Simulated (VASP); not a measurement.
# Th (Im-3m) in VASP: single point with PBEsol

Aim: the single point of Th with PBEsol.

Program: VASP 6.6.1. These are calculated values, not measurements. Logs are shortened: lines on timing, memory, paths and dates and some standing lists are left out, and cuts for length are marked.

### 1 The cell of the first run

It takes space group Im-3m (No. 229, cubic). Conventional cell: a = 4.110 Å, b = 4.110 Å, c = 4.110 Å, α = 90.00°, β = 90.00°, γ = 90.00°. Within 4.7 Å of Th (site symmetry m-3m) lie 14 Th at 3.56 to 4.11 Å.

This isn't the form of Th at room conditions, which is fcc.

### 2 Single point, PBEsol

File INCAR:

```
SYSTEM = Th
PREC     = Accurate       ! precision mode
ENCUT    = 500            ! plane-wave cutoff, eV
EDIFF    = 1E-6           ! SCF threshold, eV
ISMEAR   = -1             ! smearing method
SIGMA    = 0.1            ! smearing width, eV
LREAL    = .FALSE.        ! projectors in reciprocal space
LASPH    = .TRUE.         ! aspherical terms in the spheres
NELM     = 200            ! most SCF steps
ALGO     = Normal         ! electronic algorithm
ISIF     = 2              ! what is computed and relaxed
LWAVE    = .FALSE.        ! write WAVECAR
LCHARG   = .FALSE.        ! write CHGCAR
GGA      = PS             ! functional
NBANDS   = 12             ! bands
GGA_COMPAT= .FALSE.      
LMAXMIX  = 6              ! l up to which the mixer works
```

File KPOINTS:

```
Automatic mesh
0
G
  9 9 9
  0 0 0
```

File POSCAR:

```
Th
1.0
   -2.0550000000      2.0550000000      2.0550000000
    2.0550000000     -2.0550000000      2.0550000000
    2.0550000000      2.0550000000     -2.0550000000
Th
1
Direct
    0.0000000000      0.0000000000      0.0000000000
```

Potentials or basis: VASP PAW PBE potentials, release 64 (Th).

Started as:

```console
$ cat potpaw_PBE.64/Th/POTCAR > POTCAR
$ mpirun -np 1 vasp_std > vasp.out
```

OUTCAR:

```text
SYSTEM = Th
   PREC = Accurate
   ENCUT = 500
   EDIFF = 1E-6
   ISMEAR = -1
   LREAL = .FALSE.
   LASPH = .TRUE.
   NELM = 200
   ISIF = 2
   GGA = PS

 ion  position               nearest neighbor table
   1  0.000  0.000  0.000-

  LATTYP: Found a body centered cubic cell.
 ALAT       =     4.1100000000

  Lattice vectors:

 A1 = (  -2.0550000000,   2.0550000000,   2.0550000000)
 A2 = (   2.0550000000,  -2.0550000000,   2.0550000000)
 A3 = (   2.0550000000,   2.0550000000,  -2.0550000000)

Analysis of symmetry for initial positions (statically):
=====================================================================
 Subroutine PRICEL returns:
 Original cell was already a primitive cell.

 Routine SETGRP: Setting up the symmetry group for a
 body centered cubic supercell.

 Subroutine GETGRP returns: Found 48 space group operations
 (whereof 48 operations were pure point group operations)
 out of a pool of 48 trial point group operations.

The static configuration has the point symmetry O_h .

Analysis of symmetry for dynamics (positions and initial velocities):
=====================================================================
 Subroutine PRICEL returns:
 Original cell was already a primitive cell.

 Routine SETGRP: Setting up the symmetry group for a
 body centered cubic supercell.

 Subroutine GETGRP returns: Found 48 space group operations
 (whereof 48 operations were pure point group operations)
 out of a pool of 48 trial point group operations.

The dynamic configuration has the point symmetry O_h .

 Subroutine INISYM returns: Found 48 space group operations
 (whereof 48 operations are pure point group operations),
 and found     1 'primitive' translations

----------------------------------------------------------------------------------------

                                     Primitive cell

  volume of cell :      34.7133

  direct lattice vectors                    reciprocal lattice vectors
    -2.055000000  2.055000000  2.055000000     0.000000000  0.243309002  0.243309002
     2.055000000 -2.055000000  2.055000000     0.243309002  0.000000000  0.243309002
     2.055000000  2.055000000 -2.055000000     0.243309002  0.243309002  0.000000000

  length of vectors
     3.559364410  3.559364410  3.559364410     0.344090891  0.344090891  0.344090891

  position of ions in fractional coordinates (direct lattice)
     0.000000000  0.000000000  0.000000000

  ion indices of the primitive-cell ions
   primitive index   ion index
                 1           1

----------------------------------------------------------------------------------------

 KPOINTS: Automatic mesh

Automatic generation of k-mesh.
 Grid dimensions read from file:
 generate k-points for:    9    9    9

 Generating k-lattice:

  Cartesian coordinates                     Fractional coordinates (reciprocal lattice)
     0.000000000  0.027034334  0.027034334     0.111111111  0.000000000  0.000000000
     0.027034334  0.000000000  0.027034334     0.000000000  0.111111111  0.000000000
     0.027034334  0.027034334  0.000000000     0.000000000  0.000000000  0.111111111

  Length of vectors
     0.038232321  0.038232321  0.038232321

  Shift w.r.t. Gamma in fractional coordinates (k-lattice)
     0.000000000  0.000000000  0.000000000

 Subroutine IBZKPT returns following result:
 ===========================================

 Found     35 irreducible k-points:

 Following reciprocal coordinates:
            Coordinates               Weight
  0.000000  0.000000  0.000000      1.000000
  0.111111  0.000000  0.000000     12.000000
  0.222222  0.000000  0.000000     12.000000
  0.333333  0.000000  0.000000     12.000000
  0.444444  0.000000  0.000000     12.000000
  0.111111  0.111111  0.000000     24.000000
[... 16 lines left out ...]
 -0.333333  0.444444  0.111111     48.000000
 -0.444444 -0.444444  0.111111     24.000000
 [... further k-points ...]
   k-points           NKPTS =     35   k-points in BZ     NKDIM =     35   number of bands    NBANDS=     12
   number of dos      NEDOS =    301   number of ions     NIONS =      1
   total plane-waves  NPLWV =  21952
   dimension x,y,z NGX =    28 NGY =   28 NGZ =   28
   dimension x,y,z NGXF=    56 NGYF=   56 NGZF=   56
   ions per type =               1
   NGX,Y,Z   is equivalent  to a cutoff of  13.08, 13.08, 13.08 a.u.
   NGXF,Y,Z  is equivalent  to a cutoff of  26.16, 26.16, 26.16 a.u.
 SYSTEM =  Th
   PREC   = accura    normal or accurate (medium, high low for compatibility)
   ISTART =      0    job   : 0-new  1-cont  2-samecut
   ICHARG =      2    charge: 1-file 2-atom 10-const
   ISPIN  =      1    spin polarized calculation?
   LNONCOLLINEAR =      F non collinear calculations
   LSORBIT =      F    spin-orbit coupling
   LASPH  =      T    aspherical Exc in radial PAW
   ENCUT  =  500.0 eV  36.75 Ry    6.06 a.u.   6.49  6.49  6.49*2*pi/ulx,y,z
   NELM   =    200;   NELMIN=  2; NELMDL= -5     # of ELM steps
   EDIFF  = 0.1E-05   stopping-criterion for ELM
   LREAL  =      F    real-space projection
[... 7 lines left out ...]
   TEBEG  =    0.0;   TEEND  =   0.0 temperature during run
   PSTRESS=    0.0 pullay stress
   NELECT =      12.0000    total number of electrons
   NUPDOWN=      -1.0000    fix difference up-down
   EMIN   =  10.00;   EMAX   =-10.00  energy-range for DOS
   EFERMI =   0.00;   METHOD = LEGACY
   ISMEAR =    -1;   SIGMA  =   0.10  broadening in eV -4-tet -1-fermi 0-gaus
   EFERMI_NEDOS =   21; number of points for ismear=-14 and -15
   IALGO  =     38    algorithm
   IMIX   =      4    mixing-type and parameters
     AMIX     =   0.40;   BMIX     =  1.00
     AMIX_MAG =   1.60;   BMIX_MAG =  1.00
  volume/ion in A,a.u.               =      34.71       234.26
  Fermi-wavevector in a.u.,A,eV,Ry     =   1.148956  2.171212 17.961052  1.320100
  Thomas-Fermi vector in A             =   2.285628
   LORBIT       =      0    0 simple, 1 ext, 2 COOP (PROOUT), +10 PAW based schemes
   GGA     = PS    functional components
   LHFCALC =     F    Hartree Fock is set to
   AEXX    =    0.0000 exact exchange contribution
   IVDW    =     0    specifies the selected vdW correction
   LEPSILON=     F    determine dielectric tensor
   LRPA    =     F    only Hartree local field effects (RPA)
 non-spin polarized calculation
  energy-cutoff  :      500.00
  volume of cell :       34.71
 maximum number of plane-waves:       935
 NGX is ok and might be reduce to    28
   NGX = 13   NGY = 13   NGZ = 13

 number of electron      11.9999999 magnetization

 Free energy of the ion-electron system (eV)
  ---------------------------------------------------
  ext. energy  EPLUGINS =         0.00000000
  ---------------------------------------------------
  free energy    TOTEN  =        -7.90465140 eV

  energy without entropy =       -7.83255863  energy(sigma->0) =       -7.86860502

 E-fermi :   6.8260     XC(G=0): -10.6515

 val. band max:        6.8109315799   @ k =   0.2222   0.0000   0.0000
 cond. band min:       6.8616194440   @ k =   0.1111   0.1111   0.0000
 fundamental gap:      0.0506878641
 Fermi energy:         6.8259787272

 k-point     1 :       0.0000    0.0000    0.0000
  band No.  band energies     occupation
      1     -32.8305      2.00000
      2      -9.7396      2.00000
      3      -9.7396      2.00000
      4      -9.7396      2.00000
      5       2.2096      2.00000
      6       8.0288      0.00001
      7       8.0288      0.00001
      8       8.0288      0.00001
      9       8.0910      0.00001
     10       8.0910      0.00001
     11       8.0910      0.00001
     12       9.8526      0.00000

 k-point     2 :       0.1111    0.0000    0.0000
  band No.  band energies     occupation
      1     -32.8100      2.00000
      2     -10.0056      2.00000
      3      -9.8157      2.00000
      4      -9.7429      2.00000
      5       2.7083      2.00000
      6       7.3556      0.00997
      7       7.4083      0.00590
      8       8.0047      0.00002
      9       8.2562      0.00000
     10       8.5995      0.00000
     11       8.6541      0.00000
     12       9.7277      0.00000

 k-point     3 :       0.2222    0.0000    0.0000
  band No.  band energies     occupation
      1     -32.7576      2.00000
      2     -10.6149      2.00000
      3     -10.0022      2.00000
      4      -9.7517      2.00000
      5       3.7625      2.00000
      6       6.8109      1.07509
      7       6.9197      0.56303
      8       7.9803      0.00002
      9       8.5549      0.00000
     10       8.8675      0.00000
     11       9.1067      0.00000
     12       9.6159      0.00000
[... 286 lines left out ...]
 k-point    23 :      -0.3333    0.4444    0.1111
  band No.  band energies     occupation
      1     -32.6393      2.00000
      2     -11.3198      2.00000
      3     -10.5610      2.00000
      4     -10.0599      2.00000
      5       5.1506      2.00000
      6       6.2205      1.99532
      7       7.2268      0.03567
      8       7.9825      0.00002
      9       8.5756      0.00000
     10       9.0417      0.00000
     11       9.5588      0.00000
     12       9.7089      0.00000

 k-point    24 :      -0.4444   -0.4444    0.1111
  band No.  band energies     occupation
      1     -32.6205      2.00000
      2     -11.4480      2.00000
      3     -10.6560      2.00000
      4     -10.0593      2.00000
      5       5.0209      2.00000
      6       6.5080      1.92010
      7       7.1391      0.08369
      8       7.7359      0.00022
      9       8.7708      0.00000
     10       9.2289      0.00000
     11       9.6571      0.00000
     12       9.7412      0.00000

 [... further k-points ...]
[... 5 lines left out ...]
  --------------------------------------------------------------------------------------
  -------------------------------------------------------------------------------------
  Total       -1.2732230     -1.2732230     -1.2732230      0.0000000      0.0000000     -0.0000000
  in kB      -58.7651151    -58.7651151    -58.7651151      0.0000000      0.0000000     -0.0000000
  external PRESSURE =     -58.7651151 kB  Pullay stress =       0.0000000 kB

 VOLUME and BASIS-vectors are now :
 -----------------------------------------------------------------------------
  energy-cutoff  :      500.00
  volume of cell :       34.71
      direct lattice vectors                 reciprocal lattice vectors
    -2.055000000  2.055000000  2.055000000     0.000000000  0.243309002  0.243309002
     2.055000000 -2.055000000  2.055000000     0.243309002  0.000000000  0.243309002
     2.055000000  2.055000000 -2.055000000     0.243309002  0.243309002  0.000000000

 POSITION                                       TOTAL-FORCE (eV/Angst)
 -----------------------------------------------------------------------------------
      0.00000      0.00000      0.00000         0.000000     -0.000000      0.000000
 -----------------------------------------------------------------------------------
    total drift:                               -0.000000      0.000000      0.000000

  FREE ENERGIE OF THE ION-ELECTRON SYSTEM (eV)
  ---------------------------------------------------
  free  energy   TOTEN  =        -7.9046514046 eV

  energy  without entropy=       -7.8325586345  energy(sigma->0) =       -7.86860502
```

Run time: 7.6 s. Hardware: 1 thread of Intel Xeon 6975P-C (Granite Rapids), shared host; peak memory 0.17 GiB.

Results:

- Free energy: -7.9047 eV
- Pressure: -5.9 GPa
- Band gap on the k mesh: zero (bands 6 and 7 overlap by 1.53 eV)

Caveat: the cell stands under tension; the PAW data sets were made with another functional, which shifts forces and pressure a little; spin-orbit coupling is left out, which moves the levels of the heavy elements.
